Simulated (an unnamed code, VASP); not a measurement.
# SnSeS: VASP beside the unnamed code, part 3 of 3

Aim: how closely do two programs agree when they are given the same cell, functional and k mesh? The cell is taken from a series of runs on this material, whose earlier steps may have relaxed, scaled, displaced or heated it; both programs get it as it stands.

VASP 6.6.1 and the unnamed code.

So far: The starting structure; VASP: zone-centre phonons, PBEsol.

In doubt: the program warns that the response may not be converged on this k-mesh, which bears on the force constants and all frequencies.

## (3) the unnamed code: zone-centre phonons, PBEsol

Level of this step: the unnamed code beside VASP: Kohn-Sham DFT, plane waves, PBEsol (unnamed code).

The unnamed code runs on its PAW soft_1 files.

The same cell, functional and mesh now go to the unnamed code, which takes its cutoff from its data sets.

input.yaml reads:

```yaml
crystal:
  lattice:
    - [3.7338239197, -2.866e-07, 0.0]
    - [-1.8669117116, 3.233586511, 0.0]
    - [0.0, 0.0, 6.1057871006]
  atoms:
    - { symbol: Sn, position: [0.3333333333, 0.6666666667, 0.0078435072] }
    - { symbol: Se, position: [0.0, 0.0, 0.7454315222] }
    - { symbol: S, position: [0.6666666667, 0.3333333333, 0.2467259705] }
kpoints:
  mp_grid: { grid: [9, 9, 4] }
hamiltonian:
  xc: pbesol
  pseudopotentials: { kind: paw, paw: { folder: soft_1 }, xc_functional: pbe }
scf:
  occupations: { method: fixed }
output:
  eigenvalues: true
phonons:
  method: dfpt
  dielectric: true
  rigid_motions: translations
```

The run is started by

```console
> dft run input.yaml --threads 4 --pin off --max-ram 10240MiB --backend cpu --events-out ev --progress --plain --runs-dir out
```

Numbers of over 12 decimals in the logs are rounded to 6 here.

The program printed:

```text
Engine: dft, aarch64-unknown-linux-gnu
Pseudopotentials: kind: paw
Pseudopotential: Sn, paw, valence charge 14, recommended cutoff 420 eV (normal), soft_1/Sn.paw
Pseudopotential: Se, paw, valence charge 16, recommended cutoff 420 eV (normal), soft_1/Se.paw
Pseudopotential: S, paw, valence charge 6, recommended cutoff 420 eV (normal), soft_1/S.paw
Functional definition: PBEsol
  exchange = pbesol_x
  correlation = pbesol_c
Crystal: 3 atoms, lattice volume = 73.719 Å³
Basis set: ecut = 420 eV, 1449 PW (Γ), exchange–correlation on 50×50×90 points (8 copies of the dense FFT grid, shifted against one another)
Bands: 22, of which v1, the nominal top of the filled ones, is band 18 counted from 1 (17 counted from 0)
Symmetry: 6 space group operations
k-points: 95 of 324 (irreducible under 2 space group operations, time reversal used)
Non-local potential: Sn, projectors of the file, l = 0: 2, l = 1: 2, l = 2: 2, l = 3: 1
Non-local potential: Se, projectors of the file, l = 0: 2, l = 1: 2, l = 2: 3, l = 3: 1
Non-local potential: S, projectors of the file, l = 0: 2, l = 1: 2, l = 2: 1
PAW form: soft (Blöchl's): semilocal exchange-correlation on the pseudo side does not see the compensation charge
PAW frozen core: Sn, regenerated for the run's functional, and the local potential with it (the file was generated under x = pbe(κ = 0.804, μ = 0.219515), c = pbe(β = 0.066725))
PAW frozen core: Se, regenerated for the run's functional, and the local potential with it (the file was generated under x = pbe(κ = 0.804, μ = 0.219515), c = pbe(β = 0.066725))
PAW frozen core: S, regenerated for the run's functional, and the local potential with it (the file was generated under x = pbe(κ = 0.804, μ = 0.219515), c = pbe(β = 0.066725))
PAW one-centre angular grid: Sn, 590 points (default); XC on 64 Gauss nodes
PAW one-centre angular grid: Se, 590 points (default); XC on 64 Gauss nodes
PAW one-centre angular grid: S, 110 points (default); XC on 64 Gauss nodes
Initial density: superposition of atomic densities (chi_scale 0.1, normalization cell, long waves kept (reshape's long-wave potential 0.09 eV rms))
Initial wavefunctions: pseudopotential atomic-orbital guess
Functional: x = pbesol(κ = 0.804, μ = 0.123457), c = pbesol(β = 0.046)
SCF iter   1: F=—  HF=-12260.477418 eV  |F-HF|=—  |Δ(HF+E_count)|=         —  Δρ=3.36e-2  dr2=1.62e0  ethr=3.10e-3  ⟨swp⟩=5.0  Hψ=8778  notcnv=0  defer=186
preconditioner: auto → Resta (q_TF=auto, 2.421 Å⁻¹)  ε∞=2.9  [insulator: Δε(μ)=0.603 eV  Ē_g=16.026 eV  n_scr=22 (ndim 8)  ℏωp=22.1 eV  f_vac=0.024  ε∞_Penn≈2.9]
SCF iter   2: F=—  HF=-12260.102428 eV  |F-HF|=—  |Δ(HF+E_count)|=   3.75e-1  Δρ=1.61e-2  dr2=1.48e-1  ethr=3.10e-3  ⟨swp⟩=2.2  Hψ=3353  notcnv=0  defer=140
SCF iter   3: F=—  HF=-12260.069645 eV  |F-HF|=—  |Δ(HF+E_count)|=   3.28e-2  Δρ=6.73e-3  dr2=2.34e-2  ethr=4.10e-4  ⟨swp⟩=2.5  Hψ=3327  notcnv=0  defer=187
SCF iter   4: F=—  HF=-12260.066158 eV  |F-HF|=—  |Δ(HF+E_count)|=   3.49e-3  Δρ=1.50e-3  dr2=1.92e-3  ethr=6.50e-5  ⟨swp⟩=2.5  Hψ=3954  notcnv=0  defer=190
SCF iter   5: F=—  HF=-12260.066190 eV  |F-HF|=—  |Δ(HF+E_count)|=   3.19e-5  Δρ=4.28e-4  dr2=1.30e-4  ethr=5.32e-6  ⟨swp⟩=2.0  Hψ=3990  notcnv=0  defer=190
SCF iter   6: F=—  HF=-12260.066329 eV  |F-HF|=—  |Δ(HF+E_count)|=   1.39e-4  Δρ=1.22e-4  dr2=1.23e-5  ethr=3.60e-7  ⟨swp⟩=2.0  Hψ=2794  notcnv=0  defer=187
SCF iter   7: F=—  HF=-12260.066347 eV  |F-HF|=—  |Δ(HF+E_count)|=   1.82e-5  Δρ=2.77e-5  dr2=7.91e-7  ethr=3.42e-8  ⟨swp⟩=3.0  Hψ=3817  notcnv=0
SCF iter   8: F=—  HF=-12260.066348 eV  |F-HF|=—  |Δ(HF+E_count)|=   9.98e-7  Δρ=1.15e-5  dr2=1.41e-7  ethr=2.20e-9  ⟨swp⟩=2.0  Hψ=3800  notcnv=0
SCF iter   9: F=—  HF=-12260.066349 eV  |F-HF|=—  |Δ(HF+E_count)|=   2.21e-7  Δρ=3.00e-6  dr2=1.11e-8  ethr=3.92e-10  ⟨swp⟩=2.0  Hψ=3603  notcnv=0
SCF iter  10: F=—  HF=-12260.066349 eV  |F-HF|=—  |Δ(HF+E_count)|=   1.96e-8  Δρ=9.37e-7  dr2=8.75e-10  ethr=3.07e-11  ⟨swp⟩=2.5  Hψ=3197  notcnv=0
SCF iter  11: F=-12260.066349 eV  HF=-12260.066349 eV  |F-HF|=3.27e-11  |Δ(HF+E_count)|=   1.10e-9  Δρ=2.12e-7  dr2=5.01e-11  ethr=1.00e-12  ⟨swp⟩=10.3  Hψ=14610  notcnv=0
SCF 1 converged in 11 iterations: F = -12260.066349 eV  dr2 = 5.01e-11
  greatest PAW one-centre occupation: 1.000 electrons in one spin orbital (limit 2), on the Se atom at site 1 (counted from 0), in its partial waves of l = 2
NSCF: frozen V_eff on 4 k-points
DFPT response loops at Γ: preconditioner auto → Resta (q_TF=auto, 2.421 Å⁻¹)  ε∞=8.3 (no band partly filled); β = 1.00, the filter's whole step (`scf.mixing.beta` (0.50) is not read by the response loops at its default; to damp them type it under 1.00, their step now; it binds the ground state too); Broyden in place of MSR1
── the response to a field inside a basis, on 14×14×8 k-points: an SCF that follows is theirs, and a resumed run solves both again ──
Bands: 19, of which v1, the nominal top of the filled ones, is band 18 counted from 1 (17 counted from 0)
k-points: 420 of 1568 (irreducible under 2 space group operations, time reversal used)
Initial density: handed on by an earlier stage of this run
Initial wavefunctions: pseudopotential atomic-orbital guess (no wavefunctions were taken with the density)
Eigensolver: Dense (420 Hₖ)
SCF iter   1: F=—  HF=-12260.055257 eV  |F-HF|=—  |Δ(HF+E_count)|=         —  Δρ=1.26e-4  dr2=3.51e-6  ethr=1.00e-1
preconditioner: auto → Resta (q_TF=auto, 2.421 Å⁻¹)  ε∞=3.8  [insulator: Δε(μ)=0.803 eV  Ē_g=13.122 eV  n_scr=22 (ndim 8)  ℏωp=22.1 eV  f_vac=0.045  ε∞_Penn≈3.8]
SCF iter   2: F=—  HF=-12260.055259 eV  |F-HF|=—  |Δ(HF+E_count)|=   2.55e-6  Δρ=6.88e-5  dr2=1.03e-6  ethr=9.74e-9
SCF iter   3: F=—  HF=-12260.055260 eV  |F-HF|=—  |Δ(HF+E_count)|=   1.17e-6  Δρ=1.67e-5  dr2=1.19e-7  ethr=2.87e-9
SCF iter   4: F=-12260.055260 eV  HF=-12260.055260 eV  |F-HF|=4.49e-9  |Δ(HF+E_count)|=   3.91e-8  Δρ=3.15e-6  dr2=8.18e-9  ethr=3.31e-10
SCF 1 converged in 4 iterations: F = -12260.055260 eV  dr2 = 8.18e-9
DFPT response loops at Γ: preconditioner auto → Resta (q_TF=auto, 2.421 Å⁻¹)  ε∞=8.6 (no band partly filled); β = 1.00, the filter's whole step (`scf.mixing.beta` (0.50) is not read by the response loops at its default; to damp them type it under 1.00, their step now; it binds the ground state too); Broyden in place of MSR1
WARN: field response: ε∞ stands inside a basis, on 14×14×8 points; the force constants stand on the 9×9×4 k-mesh, whose period is 9.44 times the interband length at k = (0.0000, 0.0000, 0.0000), direct gap 1.314 eV, under 14: take them and everything formed from them as unconverged, and compare with a denser kpoints.mp_grid
SCF converged after 11 iterations
Free energy (F): -12260.066349 eV
Harris-Foulkes:  -12260.066349 eV  (|F-HF|=3.27e-11)
Internal energy: -12260.066349 eV  (E = F + TS)
E sigma→0 (E₀):  -12260.066349 eV
Fermi energy:    7.020425 eV
--- Per-component energies (eV) ---
  E_band       = -507.032308
  E_kinetic    = 384.601505
  E_local      = -4530.367790  (includes V_loc(G=0)·N_el)
  E_nonlocal   = -170.896044
  E_hartree    = 2293.843205
  E_xc         = -296.402140
  E_vxc        = -252.328924  (∫ρ·V_xc dr)
  E_paw        = -6976.720724  (= ΣΔE_a)
  E_vpaw       = -525.727409  (= ΣTr[D̂ρ^β])
  E_aug_tail   = -0.000089  (compensation charges beyond the density's cutoff)
  E_ewald      = -2965.479512
  E_core_change = 1.355241  (= ΣΔE_core)
  E_smearing   = -0.000000  (= −TS)
  E_closure    = 0.000000  (closes the sum)
  Σ components = -12260.066349   (vs F -12260.066349, Δ=0.00e0)
--- Band table (eV; the first three rows and the last of 95) ---
  k-point 0: bands = [... 14 lower, 6.0565, 6.8046, 6.9396, 6.9396, 8.2537, 10.2313, 11.9010, 11.9010]
  k-point 1: bands = [... 14 lower, 6.0428, 6.0428, 6.9798, 6.9798, 9.0272, 10.2612, 11.7751, 11.7751]
  k-point 2: bands = [... 14 lower, 6.0301, 6.0301, 7.0198, 7.0198, 9.5041, 10.2805, 11.6559, 11.6559]
  k-point 94: bands = [... 14 lower, 3.6109, 4.5097, 6.1238, 6.3349, 9.2896, 11.6975, 12.6073, 13.0746]
--- Phonons (Γ-DFPT): 6 representative perturbations + reference, on 95 of 324 k-points (Σ response iterations 18) ---
  k mesh reduced under 2 symmetry operations, with k and −k counted as one. Each operation leaves every solved perturbation unchanged. A smaller set is not considered because the run solves the response to a homogeneous field
  ASR residual: 1.580e-4 → 0.000e0 eV/Å²; symmetrization residual: 1.810e-5 eV/Å²
  ASR residual per site (eV/Å²): 6.03e-5 1.58e-4 4.17e-5
  Γ frequencies (cm⁻¹): 0.00 0.00 0.00 139.97 139.97 186.93 186.93 218.69 309.55
  ε∞ (high-frequency dielectric tensor):
       10.375771     0.000000     0.000000
        0.000000    10.375771     0.000000
        0.000000     0.000000     7.526408
  ε⁰ (static dielectric tensor: ions relaxed, cell fixed):
       21.167516     0.000000     0.000000
        0.000000    21.167516    -0.000000
        0.000000    -0.000000     8.049660
  ε⁰ − ε∞ (ionic part):
       10.791744     0.000000     0.000000
        0.000000    10.791744    -0.000000
        0.000000    -0.000000     0.523252
  softest optical mode at Γ: 139.97 cm⁻¹; the repairs (sum rule, projections) moved no ω² at Γ by more than (1.39 cm⁻¹)²
  Born effective charges Z* (e; rows j = field, columns β = displacement):
    site 0:
         4.97980    0.00000    0.00000
         0.00000    4.97980    0.00000
         0.00000   -0.00000    1.83255
    site 1:
        -2.46343   -0.00000   -0.00000
        -0.00000   -2.46343    0.00000
        -0.00000    0.00000   -0.79122
    site 2:
        -2.51637   -0.00000   -0.00000
        -0.00000   -2.51637   -0.00000
        -0.00000   -0.00000   -1.04133
  Z* charge neutrality: 3.437e-3 e pre-enforcement
  solved inside a basis spanned on kpoints, on 14×14×8 k-points, its susceptibility summed on 16×16×10: ε∞ is read to err by 3.5e-2, Z* by 2.2e-2 e (field_mesh: kpoints solves on kpoints); Z* is corrected for what the basis lacks
  optical modes at Γ without the LO–TO term, one row a degenerate level:
      ω (cm⁻¹)  modes    IR ((D/Å)²/amu)
        139.97      2             4.8111
        186.93      2            17.4869
        218.69      1             0.1167
        309.55      1             1.4992
  optical modes at Γ + LO–TO along q̂ = [1.0000, 0.0000, 0.0000]:
      ω (cm⁻¹)  modes    IR ((D/Å)²/amu)
        139.97      1             2.4056
        148.07      1             0.2610
[...]
optical modes at Γ + LO–TO along q̂ = [0.0000, 1.0000, 0.0000]:
      ω (cm⁻¹)  modes    IR ((D/Å)²/amu)
[...]
186.93      1             8.7435
        218.69      1             0.1167
        252.38      1            10.8880
        309.55      1             1.4992
  optical modes at Γ + LO–TO along q̂ = [0.0000, 0.0000, 1.0000]:
      ω (cm⁻¹)  modes    IR ((D/Å)²/amu)
        139.97      2             4.8111
        186.93      2            17.4869
        219.60      1             0.0927
        318.80      1             1.5231
```

Wall time 2.2 min (4 threads of Arm Neoverse V1, shared host); peak memory 2.3 GiB.

The column dr2 measures how far the density is from self-consistency, as an energy; F and HF (Harris–Foulkes) agree once it is small.

## (4) Side by side

Known differences besides the potentials themselves: fixed occupations in the unnamed code, narrow Gaussian smearing in VASP; VASP's response is taken on the typed mesh, the unnamed code refines its own for the field response alone; the data sets hold 36 valence electrons in the unnamed code (on its PAW soft_1 files) and 26 in VASP; the cutoff is 420 eV in the unnamed code and 500 eV in VASP; the unnamed code makes its cores anew for this functional, VASP keeps those of its PBE data sets. Total energies have different zeros and are not compared.

Both answers:

| quantity | unnamed code | VASP | difference |
| --- | --- | --- | --- |
| ε∞ xx | 10.38 | 10.67 | -2.75 % |
| ε∞ yy | 10.38 | 10.67 | -2.75 % |
| ε∞ zz | 7.53 | 7.57 | -0.61 % |
| Born charge of Sn1 (mean of the diagonal) (e) | 3.93 | 3.94 | -0.01 |
| Born charge of Se2 (mean of the diagonal) (e) | -1.91 | -1.93 | +0.02 |
| Born charge of S3 (mean of the diagonal) (e) | -2.02 | -2.01 | -0.01 |
| optical mode 1 to 2 (cm⁻¹) | 140.0 | 140.4 | -0.28 % |
| optical mode 3 to 4 (cm⁻¹) | 186.9 | 185.7 | +0.68 % |
| optical mode 5 (cm⁻¹) | 218.7 | 219.3 | -0.29 % |
| optical mode 6 (cm⁻¹) | 309.6 | 310.3 | -0.23 % |

Modes are paired by rising frequency, not by their patterns, so a pair may set unlike modes beside each other; they are those without the splitting of longitudinal modes.

## (5) Results

| Property | Result |
| --- | --- |
| r.m.s. difference of the optical zone-centre modes, each program's sorted by frequency (zone-centre phonons, PBEsol) | 0.86 cm⁻¹ |
| difference in ε∞ xx (zone-centre phonons, PBEsol) | -2.7 % |

What this shows: The r.m.s. difference of the optical zone-centre modes, each program's sorted by frequency is 0.86 cm⁻¹ (zone-centre phonons, PBEsol). The data sets hold unlike numbers of valence electrons (36 in the unnamed code and 26 in VASP), so part of the differences may come from the potentials. Among the rows given in per cent, the largest difference of the zone-centre phonons, PBEsol pair is in ε∞ xx, -2.7 %. How closely two codes agree says nothing of how well the functional describes the real material.

[Lines on the potential files, build, host, timing and source positions are cut from VASP's logs without a mark.]

[Logs are printed without paths, hosts, clocks, repeated set-up lines and the standing remarks that a program may print on its own settings, such as how far it seeks lower states.]

[Hosts, paths, dates, database ids (printed as entryN), source tags and the programs' standing remarks are cut or masked in the printed files.]

[VASP runs that did not converge can be left out without a line of their own.]
